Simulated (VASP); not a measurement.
# RbNa3 (I4/mmm) in VASP: further runs

RbNa3 is run at these levels: r2SCAN; tasks: single point.

All numbers are computed with VASP 6.6.1; they aren't measurements. Logs are shortened: lines on timing, memory, paths and dates and some standing lists are left out, and cuts for length are marked.

## Step 1: The cell of the first run

It takes space group I4/mmm (No. 139, tetragonal). The conventional cell has a = 6.044 Å, b = 6.044 Å, c = 10.818 Å, α = 90.00°, β = 90.00°, γ = 90.00°. Within 5.5 Å of Rb (site symmetry 4/mmm) lie 14 Na at 4.06 to 5.41 Å. Within 5.5 Å of Na (site symmetry -4m2) lie 4 Rb at 4.06 Å and 10 Na at 4.06 to 5.41 Å. Na (site symmetry 4/mmm) has 8 Na at 4.06 Å and 6 Rb at 4.27 to 5.41 Å within 5.5 Å.

## Step 2: Single point, r2SCAN

File POSCAR:

```
RbNa3
1.0
   -3.0220870000      3.0220870000      5.4090730000
    3.0220870000     -3.0220870000      5.4090730000
    3.0220870000      3.0220870000     -5.4090730000
Rb Na
1 3
Direct
    0.0000000000      0.0000000000      0.0000000000
    0.7500000000      0.2500000000      0.5000000000
    0.2500000000      0.7500000000      0.5000000000
    0.5000000000      0.5000000000      0.0000000000
```

File INCAR.step1:

```
SYSTEM = RbNa3
ALGO = Normal ; EDIFF = 1E-4
ENCUT = 520 ; GGA = PE
ISMEAR = -1 ; LASPH = .TRUE.
LCHARG = .FALSE. ; LREAL = .FALSE.
LWAVE = .TRUE. ; NBANDS = 23
NELM = 80 ; PREC = Accurate
SIGMA = 0.1
```

File INCAR.step2:

```
SYSTEM = RbNa3
ALGO = Normal ; EDIFF = 1E-7
ENCUT = 520 ; ISIF = 2
ISMEAR = -1 ; ISTART = 1
LASPH = .TRUE. ; LCHARG = .FALSE.
LMIXTAU = .TRUE. ; LREAL = .FALSE.
LWAVE = .FALSE. ; METAGGA = R2SCAN
NBANDS = 23 ; NELM = 80
PREC = Accurate ; SIGMA = 0.1
```

File KPOINTS:

```
k-points
0
G
  5 5 5
  0 0 0
```

Potentials or basis: VASP PAW PBE potentials, release 64 (Rb_sv, Na_pv).

On the command line:

```
$ cat potpaw_PBE.64/Rb_sv/POTCAR potpaw_PBE.64/Na_pv/POTCAR > POTCAR
$ cp INCAR.step1 INCAR
$ mpirun -np 1 vasp_std > vasp.out
$ cp INCAR.step2 INCAR
$ mpirun -np 1 vasp_std > vasp.out
```

OUTCAR:

```text
SYSTEM = RbNa3
   EDIFF = 1E-7
   ENCUT = 520
   ISIF = 2
   ISMEAR = -1
   ISTART = 1
   LASPH = .TRUE.
   LREAL = .FALSE.
   METAGGA = R2SCAN
   NELM = 80
   PREC = Accurate

 ion  position               nearest neighbor table
   1  0.000  0.000  0.000-   2 4.06   3 4.06   2 4.06   3 4.06   2 4.06   3 4.06   2 4.06   3 4.06
                             4 4.27   4 4.27   4 4.27   4 4.27
   2  0.750  0.250  0.500-   1 4.06   1 4.06   1 4.06   1 4.06
   3  0.250  0.750  0.500-   1 4.06   1 4.06   1 4.06   1 4.06
   4  0.500  0.500  0.000-   1 4.27   1 4.27   1 4.27   1 4.27

  LATTYP: Found a body centered tetragonal cell.
 ALAT       =     6.0441740000
 C/A-ratio  =     1.7898468840

  Lattice vectors:

 A1 = (  -3.0220870000,   3.0220870000,   5.4090730000)
 A2 = (   3.0220870000,  -3.0220870000,   5.4090730000)
 A3 = (   3.0220870000,   3.0220870000,  -5.4090730000)

Analysis of symmetry for initial positions (statically):
=====================================================================
 Subroutine PRICEL returns:
 Original cell was already a primitive cell.

 Routine SETGRP: Setting up the symmetry group for a
 body centered tetragonal supercell.

 Subroutine GETGRP returns: Found 16 space group operations
 (whereof 16 operations were pure point group operations)
 out of a pool of 16 trial point group operations.

The static configuration has the point symmetry D_4h.

Analysis of symmetry for dynamics (positions and initial velocities):
=====================================================================
 Subroutine PRICEL returns:
 Original cell was already a primitive cell.

 Routine SETGRP: Setting up the symmetry group for a
 body centered tetragonal supercell.

 Subroutine GETGRP returns: Found 16 space group operations
 (whereof 16 operations were pure point group operations)
 out of a pool of 16 trial point group operations.

The dynamic configuration has the point symmetry D_4h.

 Subroutine INISYM returns: Found 16 space group operations
 (whereof 16 operations are pure point group operations),
 and found     1 'primitive' translations

----------------------------------------------------------------------------------------

                                     Primitive cell

  volume of cell :     197.6045

  direct lattice vectors                    reciprocal lattice vectors
    -3.022087000  3.022087000  5.409073000     0.000000000  0.165448579  0.092437281
     3.022087000 -3.022087000  5.409073000     0.165448579  0.000000000  0.092437281
[... 82 lines left out ...]
   EDIFF  = 0.1E-06   stopping-criterion for ELM
   LREAL  =      F    real-space projection
   EDIFFG = 0.1E-05   stopping-criterion for IOM
   NSW    =      0    number of steps for IOM
   IBRION =     -1    ionic relax: 0-MD 1-quasi-New 2-CG
   NFREE  =      0    steps in history (QN), initial steepest desc. (CG)
   ISIF   =      2    stress and relaxation
   ISYM   =      2    0-nonsym 1-usesym 2-fastsym
   POTIM  = 0.5000    time-step for ionic-motion
   TEBEG  =    0.0;   TEEND  =   0.0 temperature during run
   PSTRESS=    0.0 pullay stress
   NELECT =      30.0000    total number of electrons
   NUPDOWN=      -1.0000    fix difference up-down
   EMIN   =  10.00;   EMAX   =-10.00  energy-range for DOS
   EFERMI =   0.00;   METHOD = LEGACY
   ISMEAR =    -1;   SIGMA  =   0.10  broadening in eV -4-tet -1-fermi 0-gaus
   EFERMI_NEDOS =   21; number of points for ismear=-14 and -15
   IALGO  =     38    algorithm
   IMIX   =      4    mixing-type and parameters
     AMIX     =   0.40;   BMIX     =  1.00
     AMIX_MAG =   1.60;   BMIX_MAG =  1.00
  volume/ion in A,a.u.               =      49.40       333.38
  Fermi-wavevector in a.u.,A,eV,Ry     =   0.873339  1.650372 10.377456  0.762722
  Thomas-Fermi vector in A             =   1.992716
   LORBIT       =      0    0 simple, 1 ext, 2 COOP (PROOUT), +10 PAW based schemes
   METAGGA = R2SCAN    functional components
   LHFCALC =     F    Hartree Fock is set to
   AEXX    =    0.0000 exact exchange contribution
   IVDW    =     0    specifies the selected vdW correction
   LEPSILON=     F    determine dielectric tensor
   LRPA    =     F    only Hartree local field effects (RPA)
 non-spin polarized calculation
  energy-cutoff  :      520.00
  volume of cell :      197.60
 maximum number of plane-waves:      5344
 NGX is ok and might be reduce to    54
   NGX = 25   NGY = 25   NGZ = 25

 number of electron      29.9999998 magnetization

 Free energy of the ion-electron system (eV)
  ---------------------------------------------------
  ext. energy  EPLUGINS =         0.00000000
  ---------------------------------------------------
  free energy    TOTEN  =       -24.41476332 eV

  energy without entropy =      -24.34683840  energy(sigma->0) =      -24.38080086

 E-fermi :   0.1697     XC(G=0):  -6.4963

 val. band max:        0.1694909635   @ k =  -0.4000   0.4000   0.4000
 cond. band min:       0.2810896798   @ k =  -0.4000  -0.4000   0.2000
 fundamental gap:      0.1115987162
 Fermi energy:         0.1697223430

 k-point     1 :       0.0000    0.0000    0.0000
  band No.  band energies     occupation
      1     -29.4308      2.00000
      2     -26.1203      2.00000
      3     -26.1197      2.00000
      4     -26.1107      2.00000
      5     -26.1106      2.00000
      6     -26.1068      2.00000
[... 457 lines left out ...]
     22       4.5367      0.00000
     23       5.8722      0.00000

------------------------ aborting loop because EDIFF is reached ----------------------------------------

  FORCE on cell =-STRESS in cart. coord.  units (eV):
  Direction    XX          YY          ZZ          XY          YZ          ZX
  --------------------------------------------------------------------------------------
  -------------------------------------------------------------------------------------
  Total       -0.0024681     -0.0024681      0.1673523      0.0000000      0.0000000      0.0000000
  in kB       -0.0200116     -0.0200116      1.3568928      0.0000000      0.0000000      0.0000000
  external PRESSURE =       0.4389565 kB  Pullay stress =       0.0000000 kB

 VOLUME and BASIS-vectors are now :
 -----------------------------------------------------------------------------
  energy-cutoff  :      520.00
  volume of cell :      197.60
      direct lattice vectors                 reciprocal lattice vectors
    -3.022087000  3.022087000  5.409073000     0.000000000  0.165448579  0.092437281
     3.022087000 -3.022087000  5.409073000     0.165448579  0.000000000  0.092437281
     3.022087000  3.022087000 -5.409073000     0.165448579  0.165448579  0.000000000

 POSITION                                       TOTAL-FORCE (eV/Angst)
 -----------------------------------------------------------------------------------
      0.00000      0.00000      0.00000         0.000000      0.000000     -0.000000
     -0.00000      3.02209      2.70454        -0.000000     -0.000000     -0.000000
      3.02209     -0.00000      2.70454         0.000000     -0.000000      0.000000
      0.00000      0.00000      5.40907         0.000000      0.000000     -0.000000
 -----------------------------------------------------------------------------------
    total drift:                                0.000000      0.000000      0.000000

  FREE ENERGIE OF THE ION-ELECTRON SYSTEM (eV)
  ---------------------------------------------------
  free  energy   TOTEN  =       -24.4147633244 eV

  energy  without entropy=      -24.3468384002  energy(sigma->0) =      -24.38080086
```

OUTCAR.step1:

```text
SYSTEM = RbNa3
   EDIFF = 1E-4
   ENCUT = 520
   GGA = PE
   ISMEAR = -1
   LASPH = .TRUE.
[... 689 lines left out ...]
     -0.00000      3.02209      2.70454        -0.000000     -0.000000      0.000000
      3.02209     -0.00000      2.70454         0.000000      0.000000      0.000000
      0.00000      0.00000      5.40907        -0.000000     -0.000000     -0.000000
 -----------------------------------------------------------------------------------
    total drift:                                0.000000      0.000000      0.000000

  FREE ENERGIE OF THE ION-ELECTRON SYSTEM (eV)
  ---------------------------------------------------
  free  energy   TOTEN  =        -4.7276744564 eV

  energy  without entropy=       -4.6551138454  energy(sigma->0) =       -4.69139415
```

It took 16 min on 1 thread of Intel Xeon 8259CL, shared host; peak memory 0.45 GiB.

Results:

```yaml
Free_energy: -24.4148 eV
Pressure: 0.0 GPa
Band_gap_on_the_k_mesh: zero (bands 15 and 16 overlap by 2.11 eV)
```

Stress tensor (GPa, compression positive):
```
0.00 0.00 0.00
0.00 0.00 0.00
0.00 0.00 0.14
```

Caveat: the PAW data sets were made with another functional, which shifts forces and pressure a little.

## Step 3: Single point, r2SCAN

POSCAR is that of step 2.

File INCAR.step1:

```
SYSTEM = RbNa3
PREC = Accurate ; ENCUT = 520
ISMEAR = -1 ; SIGMA = 0.1
LREAL = .FALSE. ; LASPH = .TRUE.
NELM = 100 ; NBANDS = 23
GGA = PE ; ALGO = Normal
EDIFF = 1E-4 ; LWAVE = .TRUE.
LCHARG = .FALSE.
```

File INCAR.step2:

```
SYSTEM = RbNa3
PREC = Accurate ; ENCUT = 520
EDIFF = 1E-6 ; ISMEAR = -1
SIGMA = 0.1 ; LREAL = .FALSE.
LASPH = .TRUE. ; NELM = 100
ALGO = Normal ; ISIF = 2
LWAVE = .FALSE. ; LCHARG = .FALSE.
METAGGA = R2SCAN ; LMIXTAU = .TRUE.
NBANDS = 23 ; ISTART = 1
```

File KPOINTS:

```
Automatic mesh
0
G
  7 7 7
  0 0 0
```

Potentials or basis: VASP PAW PBE potentials, release 64 (Rb_sv, Na_pv).

On the command line:

```
$ cat potpaw_PBE.64/Rb_sv/POTCAR potpaw_PBE.64/Na_pv/POTCAR > POTCAR
$ cp INCAR.step1 INCAR
$ mpirun -np 1 vasp_std > vasp.out
$ cp INCAR.step2 INCAR
$ mpirun -np 1 vasp_std > vasp.out
```

Run time: 37 min. Hardware: 1 thread of Intel Xeon 8259CL, shared host; peak memory 0.51 GiB.

The run converged. Its results:

```
Free energy            : -24.4093 eV
Pressure               : 0.1 GPa
Band gap on the k mesh : zero (bands 15 and 16 overlap by 2.19 eV)
```

Levels at points of the mesh, in eV from the Fermi level:
| k point | band 13 | band 14 | band 15 | band 16 | band 17 | band 18 |
| --- | --- | --- | --- | --- | --- | --- |
| (0.00, 0.00, 0.00) | -13.16 | -2.90 | 1.70 | 1.85 | 1.85 | 2.07 |

Caveat: the PAW data sets were made with another functional, which shifts forces and pressure a little.

The gap in the log of VASP goes by the Fermi energy; the results here count the filled bands.